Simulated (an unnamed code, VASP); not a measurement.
# Cross-check of BN between VASP and the unnamed code, part 2 of 3

One calculation is typed for both programs; each brings its own data sets. How far apart do they land? The cell is taken from a series of runs on this material, whose earlier steps may have relaxed, scaled, displaced or heated it; both programs get it as it stands.

VASP 6.6.1 and the unnamed code.

So far: The starting structure; VASP: zone-centre phonons, PBE, pair 1.

## 3. The unnamed code: zone-centre phonons, PBE, pair 1

Level of this step: the unnamed code beside VASP: Kohn-Sham DFT, plane waves, PBE (unnamed code).

The unnamed code runs on its PAW soft_1 files.

The same cell, functional and mesh now go to the unnamed code, which takes its cutoff from its data sets.

Input file input.yaml:

```yaml
crystal:
  lattice:
    - [0.0, 1.8301632586, 1.8042117669]
    - [1.8301632586, 0.0, 1.8042117669]
    - [1.8301632586, 1.8301632586, 0.0]
  atoms:
    - { symbol: B, position: [0.0, 0.0, 0.0] }
    - { symbol: "N", position: [0.25, 0.25, 0.25] }
kpoints:
  mp_grid: { grid: [12, 12, 12] }
hamiltonian:
  xc: pbe
  pseudopotentials: { kind: paw, paw: { folder: soft_1 } }
scf:
  occupations: { method: fixed }
output:
  eigenvalues: true
phonons:
  method: dfpt
  dielectric: true
  rigid_motions: translations
```

The run is started by

```bash
$ dft run input.yaml --threads 4 --pin off --max-ram 10240MiB --backend cpu --events-out ev --progress --plain --runs-dir out
```

Numbers of over 12 decimals in the logs are rounded to 6 here.

The log of the run:

```text
Engine: dft, x86_64-unknown-linux-gnu
Pseudopotentials: kind: paw
Pseudopotential: B, paw, valence charge 3, recommended cutoff 420 eV (normal), soft_1/B.paw
Pseudopotential: N, paw, valence charge 5, recommended cutoff 420 eV (normal), soft_1/N.paw
Functional definition: PBE
  parameter kappa = 0.804
  parameter beta = 0.066725
  exchange = pbe_x(kappa = kappa, mu = beta*pi^2/3)
  correlation = pbe_c(beta = beta)
Crystal: 2 atoms, lattice volume = 12.086 Å³
Basis set: ecut = 420 eV, 259 PW (Γ), exchange–correlation on 36×36×36 points (8 copies of the dense FFT grid, shifted against one another)
Bands: 8, of which v1, the nominal top of the filled ones, is band 4 counted from 1 (3 counted from 0)
Symmetry: 8 space group operations
k-points: 868 of 1728 (irreducible under 1 space group operation, time reversal used)
Non-local potential: B, projectors of the file, l = 0: 2, l = 1: 2, l = 2: 1
Non-local potential: N, projectors of the file, l = 0: 2, l = 1: 2, l = 2: 1
PAW form: soft (Blöchl's): semilocal exchange-correlation on the pseudo side does not see the compensation charge
PAW one-centre angular grid: B, 110 points (default); XC on 64 Gauss nodes
PAW one-centre angular grid: N, 110 points (default); XC on 64 Gauss nodes
Initial density: superposition of atomic densities (chi_scale 0.1, normalization cell, long waves kept (reshape's long-wave potential 0.00 eV rms))
Initial wavefunctions: pseudopotential atomic-orbital guess
Functional: x = pbe(κ = 0.804, μ = 0.219515), c = pbe(β = 0.066725)
SCF iter   1: F=—  HF=-542.892042 eV  |F-HF|=—  |Δ(HF+E_count)|=         —  Δρ=1.41e-1  dr2=1.95e0  ethr=3.10e-3  ⟨swp⟩=3.9  Hψ=39113  notcnv=0  defer=1545
preconditioner: auto → none  [insulator: Δε(μ)=5.435 eV  Ē_g=19.984 eV  n_scr=0 (ndim 8)  ℏωp=30.2 eV  f_vac=0.000  ε∞_Penn≈3.3]
SCF iter   2: F=—  HF=-542.328509 eV  |F-HF|=—  |Δ(HF+E_count)|=   5.64e-1  Δρ=6.35e-2  dr2=2.68e-1  ethr=3.10e-3  ⟨swp⟩=2.0  Hψ=20468  notcnv=0  defer=204
SCF iter   3: F=—  HF=-542.276883 eV  |F-HF|=—  |Δ(HF+E_count)|=   5.16e-2  Δρ=2.31e-2  dr2=3.86e-2  ethr=3.10e-3  ⟨swp⟩=3.0  Hψ=11446  notcnv=0  defer=1507
SCF iter   4: F=—  HF=-542.273674 eV  |F-HF|=—  |Δ(HF+E_count)|=   3.21e-3  Δρ=2.90e-3  dr2=3.67e-4  ethr=4.83e-4  ⟨swp⟩=3.0  Hψ=12171  notcnv=0  defer=1717
SCF iter   5: F=—  HF=-542.273811 eV  |F-HF|=—  |Δ(HF+E_count)|=   1.37e-4  Δρ=2.87e-4  dr2=4.86e-6  ethr=4.59e-6  ⟨swp⟩=3.0  Hψ=11767  notcnv=0  defer=1733
SCF iter   6: F=—  HF=-542.273810 eV  |F-HF|=—  |Δ(HF+E_count)|=   3.57e-7  Δρ=1.93e-5  dr2=1.15e-8  ethr=6.07e-8  ⟨swp⟩=2.8  Hψ=11108  notcnv=0  defer=46
SCF iter   7: F=—  HF=-542.273810 eV  |F-HF|=—  |Δ(HF+E_count)|=   3.33e-8  Δρ=2.14e-6  dr2=4.61e-10  ethr=1.44e-10  ⟨swp⟩=2.0  Hψ=10397  notcnv=0
SCF iter   8: F=-542.273810 eV  HF=-542.273810 eV  |F-HF|=4.55e-13  |Δ(HF+E_count)|=  8.79e-11  Δρ=1.03e-7  dr2=6.67e-13  ethr=1.25e-12  ⟨swp⟩=6.5  Hψ=34898  notcnv=0
SCF 1 converged in 8 iterations: F = -542.273810 eV  dr2 = 6.67e-13
  greatest PAW one-centre occupation: 0.787 electrons in one spin orbital (limit 2), on the N atom at site 1 (counted from 0), in its partial waves of l = 0
NSCF: frozen V_eff on 3 k-points
DFPT response loops at Γ: preconditioner auto → none (the input reference at scf.mixing.eps_inf says where Resta's filter doesn't serve); β = 0.50; Broyden in place of MSR1
SCF converged after 8 iterations
Free energy (F): -542.273810 eV
Harris-Foulkes:  -542.273810 eV  (|F-HF|=4.55e-13)
Internal energy: -542.273810 eV  (E = F + TS)
E sigma→0 (E₀):  -542.273810 eV
Fermi energy:    10.892772 eV
--- Per-component energies (eV) ---
  E_band       = 24.346762
  E_kinetic    = 182.281102
  E_local      = -161.204857  (includes V_loc(G=0)·N_el)
  E_nonlocal   = 42.088049
  E_hartree    = 49.624201
  E_xc         = -92.886684
  E_vxc        = -114.841839  (∫ρ·V_xc dr)
  E_paw        = -206.531049  (= ΣΔE_a)
  E_vpaw       = -23.225039  (= ΣTr[D̂ρ^β])
  E_aug_tail   = 0.000952  (compensation charges beyond the density's cutoff)
  E_ewald      = -355.645523
  E_smearing   = -0.000000  (= −TS)
  E_closure    = 0.000000  (closes the sum)
  Σ components = -542.273810   (vs F -542.273810, Δ=0.00e0)
--- Band table (eV; the first three rows and the last of 868) ---
  k-point 0: bands = ["-9.1705", "10.7572", "10.7572", "10.8928", "19.4519", "19.5525", "19.5525", "20.7503"]
  k-point 1: bands = ["-9.0044", "9.8998", "10.5759", "10.6812", "19.6418", "19.7987", "19.8166", "21.3423"]
  k-point 2: bands = ["-8.5127", "7.8383", "10.1339", "10.2617", "19.9136", "20.4116", "20.4253", "22.7059"]
  k-point 867: bands = ["-5.0595", "0.3246", "8.7985", "9.0097", "20.5687", "21.3137", "21.5310", "25.8222"]
--- Phonons (Γ-DFPT): 4 representative perturbations + reference, on 868 of 1728 k-points (Σ response iterations 12) ---
  k mesh reduced under 1 symmetry operation, with k and −k counted as one. Each operation leaves every solved perturbation unchanged. A smaller set is not considered because the run solves the response to a homogeneous field
  ASR residual: 4.570e-5 → 0.000e0 eV/Å²; symmetrization residual: 6.090e-7 eV/Å²
  ASR residual per site (eV/Å²): 2.53e-6 4.57e-5
  Γ frequencies (cm⁻¹): 0.00 0.00 0.00 1002.14 1002.14 1011.61
  ε∞ (high-frequency dielectric tensor):
        4.655615     0.000000    -0.000000
        0.000000     4.655615     0.000000
       -0.000000    -0.000000     4.587788
  ε⁰ (static dielectric tensor: ions relaxed, cell fixed):
        7.143498     0.000000    -0.000000
        0.000000     7.143498     0.000000
       -0.000000     0.000000     6.929610
  ε⁰ − ε∞ (ionic part):
        2.487884     0.000000    -0.000000
        0.000000     2.487884     0.000000
       -0.000000     0.000000     2.341822
  softest optical mode at Γ: 1002.14 cm⁻¹; the repairs (sum rule, projections) moved no ω² at Γ by more than (0.99 cm⁻¹)²
  Born effective charges Z* (e; rows j = field, columns β = displacement):
    site 0:
         1.93505    0.00000   -0.00000
         0.00000    1.93505   -0.00000
         0.00000    0.00000    1.89512
    site 1:
        -1.93505   -0.00000    0.00000
        -0.00000   -1.93505    0.00000
         0.00000   -0.00000   -1.89512
  Z* charge neutrality: 2.756e-6 e pre-enforcement
  k-mesh period / interband length: 30.8 Å / 1.31 Å = 23.47 at k = (0.0000, 0.0000, 0.0000), direct gap 8.559 eV — 14 or more, which is no proof of convergence
  optical modes at Γ without the LO–TO term, one row a degenerate level:
      ω (cm⁻¹)  modes    IR ((D/Å)²/amu)
       1002.14      2            28.3176
       1011.61      1            13.5805
  optical modes at Γ + LO–TO along q̂ = [1.0000, 0.0000, 0.0000]:
      ω (cm⁻¹)  modes    IR ((D/Å)²/amu)
       1002.14      1            14.1588
       1011.61      1            13.5805
       1241.36      1            14.1588
  optical modes at Γ + LO–TO along q̂ = [0.0000, 1.0000, 0.0000]:
      ω (cm⁻¹)  modes    IR ((D/Å)²/amu)
       1002.14      1            14.1588
       1011.61      1            13.5805
       1241.36      1            14.1588
  optical modes at Γ + LO–TO along q̂ = [0.0000, 0.0000, 1.0000]:
      ω (cm⁻¹)  modes    IR ((D/Å)²/amu)
       1002.14      2            28.3176
       1243.27      1            13.5805
```

Run time: 39 s. Hardware: 4 threads of Intel Xeon at 2.50GHz (Skylake/Cascade Lake), shared host; peak memory 0.6 GiB.

Reading the cycles: dr2 is the Hartree energy of the density residual (eV), the measure of convergence; HF is the Harris–Foulkes estimate of the energy, which meets the free energy F at convergence.

## 4. Differences

Known differences besides the potentials themselves: fixed occupations in the unnamed code, narrow Gaussian smearing in VASP; the cutoff is 420 eV in the unnamed code and 600 eV in VASP. Total energies have different zeros and are not compared.

Both answers:

| quantity | unnamed code | VASP | difference |
| --- | --- | --- | --- |
| ε∞ xx | 4.66 | 4.65 | +0.03 % |
| ε∞ yy | 4.66 | 4.65 | +0.03 % |
| ε∞ zz | 4.59 | 4.59 | +0.04 % |
| Born charge of B1 (mean of the diagonal) (e) | 1.92 | 1.92 | 0.00 |
| Born charge of N2 (mean of the diagonal) (e) | -1.92 | -1.92 | 0.00 |
| optical mode 1 to 2 (cm⁻¹) | 1002.1 | 1007.4 | -0.52 % |
| optical mode 3 (cm⁻¹) | 1011.6 | 1016.5 | -0.49 % |

Modes are paired by rising frequency, not by their patterns, so a pair may set unlike modes beside each other; they are those without the splitting of longitudinal modes.

## 5. The unnamed code: zone-centre phonons, PBE, pair 2

Second derivatives magnify differences that forces hide, and they need a tight electronic threshold. The cell compared in this pair holds 12.27 Å³, against 12.09 Å³ for the pair before.

The cell is taken from a series of runs on this material, whose earlier steps may have relaxed, scaled, displaced or heated it; both programs get it as it stands.

input.yaml, the sections that differ from step 3:

```yaml
crystal:
  lattice:
    - [0.0, 1.8482836869, 1.796331195]
    - [1.8482836869, 0.0, 1.796331195]
    - [1.8482836869, 1.8482836869, 0.0]
  atoms:
    - { symbol: B, position: [0.0, 0.0, 0.0] }
    - { symbol: "N", position: [0.25, 0.25, 0.25] }
# kpoints, hamiltonian, scf, output, phonons: as in step 3
```

The log of the run:

```text
[...]
Crystal: 2 atoms, lattice volume = 12.273 Å³
Basis set: ecut = 420 eV, 259 PW (Γ), exchange–correlation on 36×36×36 points (8 copies of the dense FFT grid, shifted against one another)
Bands: 8, of which v1, the nominal top of the filled ones, is band 4 counted from 1 (3 counted from 0)
Symmetry: 8 space group operations
k-points: 868 of 1728 (irreducible under 1 space group operation, time reversal used)
[...]
optical modes at Γ + LO–TO along q̂ = [1.0000, 0.0000, 0.0000]:
      ω (cm⁻¹)  modes    IR ((D/Å)²/amu)
[...]
optical modes at Γ + LO–TO along q̂ = [0.0000, 1.0000, 0.0000]:
      ω (cm⁻¹)  modes    IR ((D/Å)²/amu)
[...]
998.30      1            13.3303
       1222.05      1            14.4895
  optical modes at Γ + LO–TO along q̂ = [0.0000, 0.0000, 1.0000]:
      ω (cm⁻¹)  modes    IR ((D/Å)²/amu)
        978.54      2            28.9790
       1226.46      1            13.3303
[key lines of the parts left out:]
SCF converged after 8 iterations
Free energy (F): -542.255245 eV
Fermi energy:    10.738139 eV
```

Wall time 33 s (4 threads of Intel Xeon at 2.50GHz (Skylake/Cascade Lake), shared host); peak memory 0.61 GiB.

## 6. VASP: zone-centre phonons, PBE, pair 2

The same cell, functional and mesh now go to VASP, with its own data sets.

Input file INCAR:

```
SYSTEM = BN
PREC = Accurate
ENCUT = 600
EDIFF = 1E-08
NELM = 120
ISMEAR = 0
SIGMA = 0.01
LREAL = .FALSE.
ALGO = Normal
GGA = PE
NBANDS = 10
LORBIT = 11
LWAVE = .FALSE.
LCHARG = .FALSE.
ISIF = 2
IBRION = 8
LEPSILON = .TRUE.
LASPH = .TRUE.
GGA_COMPAT = .FALSE.
EFERMI = MIDGAP
KPAR = 2
```

Input file POSCAR:

```
BN
1.0
    0.0000000000      1.8482836869      1.7963311950
    1.8482836869      0.0000000000      1.7963311950
    1.8482836869      1.8482836869      0.0000000000
B N
1 1
Direct
    0.0000000000      0.0000000000      0.0000000000
    0.2500000000      0.2500000000      0.2500000000
```

Input file KPOINTS:

```
Automatic mesh
0
Gamma
12 12 12
0 0 0
```

The projector-augmented-wave data sets are B and N (PBE family, release 64).

The run is started by

```bash
$ mpirun -np 2 vasp_std
```

The log of the run:

```text
[... set-up lines as in an earlier step ...]
 entering main loop
       N       E                     dE             d eps       ncg     rms          rms(c)
DAV:   1     0.137563850486E+02    0.13756E+02   -0.53828E+03  3324   0.883E+02
DAV:   2    -0.177501470464E+02   -0.31507E+02   -0.30634E+02  3926   0.195E+02
DAV:   3    -0.183385749098E+02   -0.58843E+00   -0.58750E+00  3824   0.232E+01
DAV:   4    -0.183394292482E+02   -0.85434E-03   -0.85430E-03  3614   0.955E-01
[...]
DAV:  11    -0.174309591469E+02   -0.53686E-05   -0.96755E-06  3840   0.272E-02    0.956E-03
DAV:  12    -0.174309591812E+02   -0.34204E-07   -0.17988E-06  3700   0.102E-02    0.645E-04
DAV:  13    -0.174309591756E+02    0.55920E-08   -0.27850E-08  3676   0.175E-03
   1 F= -.17430959E+02 E0= -.17430959E+02  d E =0.000000E+00
 Linear response reoptimize wavefunctions to high precision
DAV:   1    -0.174309591949E+02   -0.19372E-07   -0.36117E-09  3556   0.540E-04
DAV:   2    -0.174309591949E+02   -0.32969E-11   -0.16557E-11  2044   0.494E-05
 Linear response G [H, r] |phi>, progress :
  Direction:   1
[...]
RMM:  11    -0.229825354408E+00   -0.45992E-08   -0.73601E-09 14149   0.351E-05    0.101E-07
 first order change of Fermi-energy   0.31974E-04
 force on displaced ion       2 direction 1 : -21.721   0.000   0.000
 Born effective charge ion    2 direction 1 :  -1.954   0.000   0.000
 Linear response progress:
  Degree of freedom:   4/  4
       N       E                     dE             d eps       ncg     rms          rms(c)
RMM:   1    -0.231004659514E+00   -0.23100E+00    0.12338E-01 11633   0.333E+00
RMM:   2    -0.226625405199E+00    0.43793E-02   -0.24917E-03  8558   0.544E-01    0.209E-01
RMM:   3    -0.227771484523E+00   -0.11461E-02   -0.32979E-04  8271   0.147E-01    0.114E-01
RMM:   4    -0.229830855293E+00   -0.20594E-02   -0.31643E-04  8025   0.145E-01    0.240E-02
[...]
RMM:   9    -0.229899723598E+00    0.76543E-07   -0.38536E-09  9442   0.796E-05    0.319E-06
RMM:  10    -0.229899736975E+00   -0.13377E-07   -0.37573E-09  8923   0.378E-05    0.112E-06
RMM:  11    -0.229899744449E+00   -0.74737E-08   -0.30167E-09  8368   0.372E-05    0.169E-07
 first order change of Fermi-energy   0.91932E-03
 force on displaced ion       2 direction 3 :  -0.000  -0.000 -22.573
 Born effective charge ion    2 direction 3 :   0.000   0.000  -1.875
 Born effective charges drift removed
 Linear response finished
```

OUTCAR, selected parts (step 6):

```text
  Total       -1.2426072     -1.2426072      0.0026847      0.0000000      0.0000000     -0.0000000
  in kB     -162.2149144   -162.2149144      0.3504718      0.0000000      0.0000000     -0.0000000
  external PRESSURE =    -108.0264524 kB  Pullay stress =       0.0000000 kB

 POSITION                                       TOTAL-FORCE (eV/Angst)
 -----------------------------------------------------------------------------------
      0.00000      0.00000      0.00000         0.000000      0.000000      0.000000
      0.92414      0.92414      0.89817        -0.000000     -0.000000     -0.000000
 -----------------------------------------------------------------------------------
    total drift:                                0.000000      0.000000      0.000000

 MACROSCOPIC STATIC DIELECTRIC TENSOR (including local field effects in DFT)
 ------------------------------------------------------
           4.697168     0.000000    -0.000000
          -0.000000     4.697168    -0.000000
           0.000000     0.000000     4.561955
 ------------------------------------------------------

 MACROSCOPIC STATIC DIELECTRIC TENSOR IONIC CONTRIBUTION
 ------------------------------------------------------
           2.593370    -0.000000     0.000000
          -0.000000     2.593370     0.000000
           0.000000     0.000000     2.296036
 ------------------------------------------------------

[... 1 part as in an earlier step ...]

[... 1 further part left out ...]
```

## 7. Differences

The two programs side by side:

| quantity | unnamed code | VASP | difference |
| --- | --- | --- | --- |
| ε∞ xx | 4.70 | 4.70 | +0.04 % |
| ε∞ yy | 4.70 | 4.70 | +0.04 % |
| ε∞ zz | 4.56 | 4.56 | +0.04 % |
| Born charge of B1 (mean of the diagonal) (e) | 1.93 | 1.93 | 0.00 |
| Born charge of N2 (mean of the diagonal) (e) | -1.93 | -1.93 | 0.00 |
| optical mode 1 to 2 (cm⁻¹) | 978.5 | 983.9 | -0.55 % |
| optical mode 3 (cm⁻¹) | 998.3 | 1003.1 | -0.47 % |

Modes are paired by rising frequency, not by their patterns, so a pair may set unlike modes beside each other; they are those without the splitting of longitudinal modes.

## 8. The unnamed code: zone-centre phonons, PBE, pair 3

Second derivatives magnify differences that forces hide, and they need a tight electronic threshold. The cell compared in this pair holds 12.46 Å³, against 12.27 Å³ for the pair before.

The cell is taken from a series of runs on this material, whose earlier steps may have relaxed, scaled, displaced or heated it; both programs get it as it stands.

input.yaml, the sections that differ from step 5:

```yaml
crystal:
  lattice:
    - [0.0, 1.8664041152, 1.7883842943]
    - [1.8664041152, 0.0, 1.7883842943]
    - [1.8664041152, 1.8664041152, 0.0]
  atoms:
    - { symbol: B, position: [0.0, 0.0, 0.0] }
    - { symbol: "N", position: [0.25, 0.25, 0.25] }
# kpoints, hamiltonian, scf, output, phonons: as in step 5
```

The run is started by

```bash
$ dft run input.yaml --threads 4 --pin off --max-ram 10240MiB --backend cpu --events-out ev --progress --plain --runs-dir out
```

The log of the run:

```text
[...]
Crystal: 2 atoms, lattice volume = 12.460 Å³
Basis set: ecut = 420 eV, 257 PW (Γ), exchange–correlation on 36×36×36 points (8 copies of the dense FFT grid, shifted against one another)
Bands: 8, of which v1, the nominal top of the filled ones, is band 4 counted from 1 (3 counted from 0)
Symmetry: 8 space group operations
k-points: 868 of 1728 (irreducible under 1 space group operation, time reversal used)
[...]
optical modes at Γ + LO–TO along q̂ = [1.0000, 0.0000, 0.0000]:
      ω (cm⁻¹)  modes    IR ((D/Å)²/amu)
[...]
optical modes at Γ + LO–TO along q̂ = [0.0000, 1.0000, 0.0000]:
      ω (cm⁻¹)  modes    IR ((D/Å)²/amu)
[...]
985.40      1            13.0977
       1202.72      1            14.8420
  optical modes at Γ + LO–TO along q̂ = [0.0000, 0.0000, 1.0000]:
      ω (cm⁻¹)  modes    IR ((D/Å)²/amu)
        954.50      2            29.6840
       1210.16      1            13.0977
[key lines of the parts left out:]
SCF converged after 8 iterations
Free energy (F): -542.225227 eV
Fermi energy:    10.585723 eV
```

Wall time 34 s (4 threads of Intel Xeon at 2.50GHz (Skylake/Cascade Lake), shared host); peak memory 0.61 GiB.

(Continued in part 3 of 3.)

[Lines on the potential files, build, host, timing and source positions are cut from VASP's logs without a mark.]

[Logs are printed without paths, hosts, clocks, repeated set-up lines and the standing remarks that a program may print on its own settings, such as how far it seeks lower states.]

[Hosts, paths, dates, database ids (printed as entryN), source tags and the programs' standing remarks are cut or masked in the printed files.]

[VASP runs that did not converge can be left out without a line of their own.]
